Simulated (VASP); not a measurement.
# ScSi2 (P6/mmm) in VASP: further runs, part 3 of 3

VASP 6.6.1. The steps go on from the part before.

### Step 6. Relaxation of cell and atoms, PBE, target pressure 60 GPa, at which the enthalpy is minimised

This run uses another cell than the first one, of 12.58 Å³/atom.

INCAR reads:

```
SYSTEM = ScSi2
PREC = Accurate
ENCUT = 600
EDIFF = 1E-6
ISMEAR = 0
SIGMA = 0.1
LREAL = .False.
LASPH = .True.
NELM = 80
ALGO = Normal
ISIF = 3
LWAVE = .False.
LCHARG = .False.
GGA = PE
IBRION = 2
NSW = 70
EDIFFG = -0.008
PSTRESS = 600.0
```

KPOINTS reads:

```
regular mesh
0
Gamma
  15 15 14
  0 0 0
```

POSCAR reads:

```
ScSi2
1.0
    3.7430061762      0.0000000000      0.0000000000
   -1.8715030881      3.2415384351      0.0000000000
    0.0000000000      0.0000000000      3.1107647703
Sc Si
1 2
Direct
    0.0000000000      0.0000000000      0.0000000000
    0.3333333333      0.6666666667      0.5000000000
    0.6666666667      0.3333333333      0.5000000000
```

Potentials or basis: VASP PAW PBE potentials, release 64 (Sc_sv, Si).

On the command line:

```
> cat potpaw_PBE.64/Sc_sv/POTCAR potpaw_PBE.64/Si/POTCAR > POTCAR
> mpirun -np 1 vasp_std > vasp.out
```

OUTCAR:

```text
SYSTEM = ScSi2
   PREC = Accurate
   ENCUT = 600
   EDIFF = 1E-6
   ISMEAR = 0
   LREAL = .False.
   LASPH = .True.
   NELM = 80
   ISIF = 3
   GGA = PE
   IBRION = 2
   NSW = 70
   EDIFFG = -0.008
   PSTRESS = 600.0

 ion  position               nearest neighbor table
   1  0.000  0.000  0.000-   2 2.66   3 2.66   2 2.66   3 2.66   2 2.66   2 2.66   3 2.66   3 2.66
                             3 2.66   3 2.66   2 2.66   2 2.66
   2  0.333  0.667  0.500-   3 2.16   3 2.16   3 2.16   1 2.66   1 2.66   1 2.66   1 2.66   1 2.66
                             1 2.66
   3  0.667  0.333  0.500-   2 2.16   2 2.16   2 2.16   1 2.66   1 2.66   1 2.66   1 2.66   1 2.66
                             1 2.66

  LATTYP: Found a hexagonal cell.
 ALAT       =     3.7430061762
 C/A-ratio  =     0.8310872662

  Lattice vectors:

 A1 = (   3.7430061762,   0.0000000000,   0.0000000000)
 A2 = (  -1.8715030881,   3.2415384351,   0.0000000000)
 A3 = (   0.0000000000,   0.0000000000,   3.1107647703)

Analysis of symmetry for initial positions (statically):
=====================================================================
 Subroutine PRICEL returns:
 Original cell was already a primitive cell.

 Routine SETGRP: Setting up the symmetry group for a
 hexagonal supercell.

 Subroutine GETGRP returns: Found 24 space group operations
 (whereof 24 operations were pure point group operations)
 out of a pool of 24 trial point group operations.

The static configuration has the point symmetry D_6h.

Analysis of symmetry for dynamics (positions and initial velocities):
=====================================================================
 Subroutine PRICEL returns:
 Original cell was already a primitive cell.

 Routine SETGRP: Setting up the symmetry group for a
 hexagonal supercell.

 Subroutine GETGRP returns: Found 24 space group operations
 (whereof 24 operations were pure point group operations)
 out of a pool of 24 trial point group operations.

The dynamic configuration has the point symmetry D_6h.

 Subroutine INISYM returns: Found 24 space group operations
 (whereof 24 operations are pure point group operations),
 and found     1 'primitive' translations

----------------------------------------------------------------------------------------

                                     Primitive cell

  volume of cell :      37.7432

  direct lattice vectors                    reciprocal lattice vectors
     3.743006176  0.000000000  0.000000000     0.267164935  0.154247747  0.000000000
    -1.871503088  3.241538435  0.000000000     0.000000000  0.308495494  0.000000000
     0.000000000  0.000000000  3.110764770     0.000000000  0.000000000  0.321464358

  length of vectors
     3.743006176  3.743006176  3.110764770     0.308495494  0.308495494  0.321464358

  position of ions in fractional coordinates (direct lattice)
     0.000000000  0.000000000  0.000000000
     0.333333333  0.666666667  0.500000000
     0.666666667  0.333333333  0.500000000

  ion indices of the primitive-cell ions
   primitive index   ion index
                 1           1
                 2           2
                 3           3
[... 71 lines left out ...]
   NELM   =     80;   NELMIN=  2; NELMDL= -5     # of ELM steps
   EDIFF  = 0.1E-05   stopping-criterion for ELM
   LREAL  =      F    real-space projection
   EDIFFG = -.8E-02   stopping-criterion for IOM
   NSW    =     70    number of steps for IOM
   IBRION =      2    ionic relax: 0-MD 1-quasi-New 2-CG
   NFREE  =      1    steps in history (QN), initial steepest desc. (CG)
   ISIF   =      3    stress and relaxation
   ISYM   =      2    0-nonsym 1-usesym 2-fastsym
   POTIM  = 0.5000    time-step for ionic-motion
   TEBEG  =    0.0;   TEEND  =   0.0 temperature during run
   PSTRESS=  600.0 pullay stress
   NELECT =      19.0000    total number of electrons
   NUPDOWN=      -1.0000    fix difference up-down
   EMIN   =  10.00;   EMAX   =-10.00  energy-range for DOS
   EFERMI =   0.00;   METHOD = LEGACY
   ISMEAR =     0;   SIGMA  =   0.10  broadening in eV -4-tet -1-fermi 0-gaus
   EFERMI_NEDOS =   21; number of points for ismear=-14 and -15
   IALGO  =     38    algorithm
   IMIX   =      4    mixing-type and parameters
     AMIX     =   0.40;   BMIX     =  1.00
     AMIX_MAG =   1.60;   BMIX_MAG =  1.00
  volume/ion in A,a.u.               =      12.58        84.90
  Fermi-wavevector in a.u.,A,eV,Ry     =   1.302306  2.461002 23.075496  1.696001
  Thomas-Fermi vector in A             =   2.433383
   LORBIT       =      0    0 simple, 1 ext, 2 COOP (PROOUT), +10 PAW based schemes
   GGA     = PE    functional components
   LHFCALC =     F    Hartree Fock is set to
   AEXX    =    0.0000 exact exchange contribution
   IVDW    =     0    specifies the selected vdW correction
   LEPSILON=     F    determine dielectric tensor
   LRPA    =     F    only Hartree local field effects (RPA)
 conjugate gradient relaxation of ions
 non-spin polarized calculation
 Gauss-broadening in eV      SIGMA  =   0.10
  energy-cutoff  :      600.00
  volume of cell :       37.74
 maximum number of plane-waves:      1284
 NGX is ok and might be reduce to    30
   NGX = 15   NGY = 15   NGZ = 13

--------------------------------------- Ionic step        1  -------------------------------------------

 number of electron      19.0000001 magnetization

 Free energy of the ion-electron system (eV)
  ---------------------------------------------------
  ext. energy  EPLUGINS =         0.00000000
  ---------------------------------------------------
  free energy    TOTEN  =       -16.64365454 eV

  energy without entropy =      -16.63536261  energy(sigma->0) =      -16.63950858

------------------------ aborting loop because EDIFF is reached ----------------------------------------

  FORCE on cell =-STRESS in cart. coord.  units (eV):
  Direction    XX          YY          ZZ          XY          YZ          ZX
  --------------------------------------------------------------------------------------
  -------------------------------------------------------------------------------------
  Total       12.1416226     12.1416226     10.6846383      0.0000000      0.0000000     -0.0000000
  in kB      515.4047555    515.4047555    453.5566246      0.0000000      0.0000000     -0.0000000
  external PRESSURE =    -105.2112881 kB  Pullay stress =     600.0000000 kB
[... 100 lines left out ...]
  energy  without entropy=      -16.1349531702  energy(sigma->0) =      -16.13843168

  enthalpy is  TOTEN    =        -2.5649751274 eV   P V=       13.5769350615

[... ionic steps 4 to 9 ...]

--------------------------------------- Ionic step       10  -------------------------------------------

 number of electron      18.9999998 magnetization

------------------------ aborting loop because EDIFF is reached ----------------------------------------
[... 73 lines left out ...]
--------------------------------------- Ionic step       12  -------------------------------------------

 number of electron      18.9999997 magnetization

 Free energy of the ion-electron system (eV)
  ---------------------------------------------------
  ext. energy  EPLUGINS =         0.00000000
  ---------------------------------------------------
  free energy    TOTEN  =       -16.04704915 eV

  energy without entropy =      -16.03810460  energy(sigma->0) =      -16.04257687

 E-fermi :  12.0616     XC(G=0): -12.4711

 val. band max:       12.0595876370   @ k =   0.4000   0.2000   0.0000
 cond. band min:      12.0653640586   @ k =   0.2000   0.0667   0.0714
 fundamental gap:      0.0057764216
 Fermi energy:        12.0615547478

 k-point     1 :       0.0000    0.0000    0.0000
  band No.  band energies     occupation
      1     -36.4729      2.00000
      2     -15.3058      2.00000
      3     -15.3058      2.00000
      4     -14.3753      2.00000
      5      -2.5604      2.00000
      6       5.9361      2.00000
      7       5.9361      2.00000
      8       8.0887      2.00000
      9      10.6481      2.00000
     10      11.9809      1.74603
     11      11.9809      1.74603
     12      16.3906      0.00000
     13      16.3906      0.00000
[... 354 lines left out ...]
  band No.  band energies     occupation
      1     -36.4654      2.00000
      2     -15.4359      2.00000
      3     -15.3698      2.00000
      4     -14.3705      2.00000
      5       0.3383      2.00000
      6       0.9867      2.00000
      7       4.8835      2.00000
      8      10.0202      2.00000
      9      11.8061      1.99970
     10      12.0596      1.02219
     11      15.1555      0.00000
     12      15.7547      0.00000
     13      16.7398      0.00000

 [... further k-points ...]

------------------------ aborting loop because EDIFF is reached ----------------------------------------

  FORCE on cell =-STRESS in cart. coord.  units (eV):
  Direction    XX          YY          ZZ          XY          YZ          ZX
  --------------------------------------------------------------------------------------
  -------------------------------------------------------------------------------------
  Total       13.1938956     13.1938956     13.1980774      0.0000000     -0.0000000      0.0000000
  in kB      599.8389912    599.8389912    600.0291094      0.0000000     -0.0000000      0.0000000
  external PRESSURE =      -0.0976361 kB  Pullay stress =     600.0000000 kB
[... 22 lines left out ...]
  energy  without entropy=      -16.0381045952  energy(sigma->0) =      -16.04257687

  enthalpy is  TOTEN    =        -2.8496120141 eV   P V=       13.1974371401

 reached required accuracy - stopping structural energy minimisation
```

CONTCAR:

```text
ScSi2
   1.00000000000000
     3.9844123282333537   -0.0000000000000000   -0.0000000000000000
    -1.9922061641166768    3.4506022953056990   -0.0000000000000002
    -0.0000000000000000   -0.0000000000000000    2.5632428350188494
  Sc              Si
     1     2
Direct
     0.0000000000000000    1.0000000000000000    0.0000000000000000
     0.3333333332999970    0.6666666667000030    0.5000000000000000
     0.6666666667000030    0.3333333332999970    0.5000000000000000

  0.00000000E+00  0.00000000E+00  0.00000000E+00
  0.00000000E+00  0.00000000E+00  0.00000000E+00
  0.00000000E+00  0.00000000E+00  0.00000000E+00
```

Wall time 6.2 min (1 thread of Intel Xeon 6975P-C (Granite Rapids), shared host); peak memory 0.28 GiB.

Results:

| Quantity | Value |
| --- | --- |
| Free energy | -16.0470 eV |
| Relaxed volume | 11.75 Å³/atom |
| Relaxed cell | a = 3.984 Å, b = 3.984 Å, c = 2.563 Å, α = 90.00°, β = 90.00°, γ = 120.00° |
| Space group after relaxing (to 0.1 Å) | P6/mmm (No. 191) |
| Energy change on relaxing (the run minimises the enthalpy) | +198.9 meV/atom |
| Ionic steps | 12 |
| Pressure after relaxing | 60.0 GPa |

The path:
```
step  energy change (eV)  largest force (eV/Å)  pressure (GPa)  volume (Å³)
   1              0.0000                0.0000           49.48        37.74
   2              1.7917                0.0000           88.79        33.40
   3              0.5017                0.0000           60.84        36.25
   4              0.5297                0.0000           60.07        36.10
   5              0.5723                0.0000           59.70        35.95
   6              0.6242                0.0000           59.82        35.60
   7              0.8232                0.0000           65.38        34.67
   8              0.3456                0.0000           53.80        35.95
   9              0.5825                0.0000           59.65        35.28
  10              0.5870                0.0000           59.76        35.27
  11              0.5923                0.0000           59.89        35.25
  12              0.5966                0.0000           59.99        35.24
```

Final structure:
```
CELL_PARAMETERS angstrom
3.98441 0.00000 0.00000
-1.99221 3.45060 0.00000
0.00000 0.00000 2.56324
ATOMIC_POSITIONS crystal
Sc 0.00000 0.00000 0.00000
Si 0.33333 0.66667 0.50000
Si 0.66667 0.33333 0.50000
```

Levels at points of the mesh, in eV from the Fermi level:
| k point | band 6 | band 7 | band 8 | band 9 | band 10 | band 11 | band 12 | band 13 |
| --- | --- | --- | --- | --- | --- | --- | --- | --- |
| (0.00, 0.00, 0.00) | -6.13 | -6.13 | -3.97 | -1.41 | -0.08 | -0.08 | 4.33 | 4.33 |
| (0.00, 0.00, 0.50) | -8.39 | -2.87 | -2.87 | -1.81 | -1.81 | -0.64 | -0.64 | -0.24 |

Caveat: the cell is relaxed towards a set pressure, so the run minimises the enthalpy, not the energy; the highest band is partly filled, so the run has too few bands; a cell axis changed by over 15 % at a fixed basis, so the end point is rough.

### Step 7. Relaxation of cell and atoms, PBE, target pressure 8 GPa, at which the enthalpy is minimised

This run uses another cell than the first one, of 15.70 Å³/atom.

INCAR reads:

```
PREC = Accurate
ENCUT = 600
EDIFF = 1E-6
ISMEAR = 0
SIGMA = 0.1
LREAL = False
LASPH = True
NELM = 60
ALGO = Normal
ISIF = 3
LWAVE = False
LCHARG = False
GGA = PE
IBRION = 2
NSW = 70
EDIFFG = -0.008
PSTRESS = 80.0
```

KPOINTS reads:

```
Automatic mesh
0
Gamma
  12 12 12
```

POSCAR reads:

```
ScSi2
1.0
    3.9437541390      0.0000000000      0.0000000000
   -1.9718770695      3.4153912707      0.0000000000
    0.0000000000      0.0000000000      3.4968545815
Sc Si
1 2
Direct
    0.0000000000      0.0000000000      0.0000000000
    0.3333333333      0.6666666667      0.5000000000
    0.6666666667      0.3333333333      0.5000000000
```

On the command line:

```
> cat potpaw_PBE.64/Sc_sv/POTCAR potpaw_PBE.64/Si/POTCAR > POTCAR
> mpirun -np 1 vasp_std > vasp.out
```

It took 94 s on 1 thread of Intel Xeon 6975P-C (Granite Rapids), shared host; peak memory 0.26 GiB.

Results (log left out):

```yaml
Free_energy: -18.1365 eV
Relaxed_volume: 15.75 Å³/atom
Relaxed_cell: a = 3.964 Å, b = 3.964 Å, c = 3.474 Å, α = 90.00°, β = 90.00°, γ = 120.00°
Space_group_after_relaxing_to_0.1_Å: P6/mmm (No. 191)
Energy_change_on_relaxing_the_run_minimises_the_enthalpy: -3.4 meV/atom
Ionic_steps: 5
Pressure_after_relaxing: 8.0 GPa
Band_gap_on_the_k_mesh: zero (an odd number of electrons rules out a gap without spin polarisation)
```

Step by step:
```tsv
step	energy change (eV)	largest force (eV/Å)	pressure (GPa)	volume (Å³)
1	0.0000	0.0000	8.75	47.10
2	-0.0263	0.0000	7.17	47.60
3	-0.0188	0.0000	7.65	47.44
4	-0.0126	0.0000	7.89	47.31
5	-0.0103	0.0000	7.98	47.26
```

Final structure:
```
Sc Si
1.0
     3.96355    0.00000    0.00000
    -1.98177    3.43253    0.00000
     0.00000    0.00000    3.47373
Sc Si
1 2
Direct
  0.00000 0.00000 0.00000
  0.33333 0.66667 0.50000
  0.66667 0.33333 0.50000
```

Levels at points of the mesh, in eV from the Fermi level:
```tsv
k point	band 5	band 6	band 7	band 8	band 9	band 10	band 11	band 12	band 13
(0.00, 0.00, 0.00)	-12.99	-3.93	-3.93	-1.34	-1.32	-1.16	0.58	0.58	1.86
(0.50, 0.00, 0.00)	-10.55	-9.42	-4.50	-2.98	-1.52	1.33	1.64	1.94	2.09
(0.00, 0.00, 0.50)	-11.55	-6.89	-2.49	-2.49	-1.60	-1.60	0.08	0.08	0.90
(0.50, 0.00, 0.50)	-10.01	-7.94	-4.74	-4.35	-3.86	-0.31	2.19	2.42	3.17
```

Caveat: the cell is relaxed towards a set pressure, so the run minimises the enthalpy, not the energy. PBE usually gives volumes a little too large and moduli too small.

### Step 8. Overview

| task | cell | k mesh | cutoff (eV) | gap on the mesh (eV) | pressure (GPa) |
| --- | --- | --- | --- | --- | --- |
| single point | a = 3.963, b = 3.963, c = 3.469 Å, angles 90.0, 90.0, 120.0°, 3 atoms | 12 × 12 × 12 | 520 | none | 8.1 |
| single point | a = 4.074, b = 4.074, c = 3.676 Å, angles 90.0, 90.0, 120.0°, 3 atoms | 12 × 12 × 12 | 520 | none | -3.0 |
| single point | a = 3.982, b = 3.982, c = 2.561 Å, angles 90.0, 90.0, 120.0°, 3 atoms | 15 × 15 × 14 | 520 | none | 60.6 |
| relaxation of cell and atoms | relaxed to -3 GPa from a = 4.075, b = 4.075, c = 3.643 Å, angles 90.0, 90.0, 120.0°, 3 atoms | 12 × 12 × 12 | 600 | none | -3.0 |
| relaxation of cell and atoms | relaxed to 60 GPa from a = 3.743, b = 3.743, c = 3.111 Å, angles 90.0, 90.0, 120.0°, 3 atoms | 15 × 15 × 14 | 600 | - | 60.0 |
| relaxation of cell and atoms | relaxed to 8 GPa from a = 3.944, b = 3.944, c = 3.497 Å, angles 90.0, 90.0, 120.0°, 3 atoms | 12 × 12 × 12 | 600 | none | 8.0 |

Alike in all rows: level PBE; potentials or basis VASP PAW PBE potentials, release 64 (Sc_sv, Si); no spin polarisation; smearing gaussian 0.1 eV.

Caveats: the cell is relaxed towards a set pressure, so the run minimises the enthalpy, not the energy (at least some runs); the cell stands under pressure (at least some runs); the highest band is partly filled, so the run has too few bands (at least some runs); a cell axis changed by over 15 % at a fixed basis, so the end point is rough (at least some runs).

Absolute energies hang on the potentials; compare differences alone.
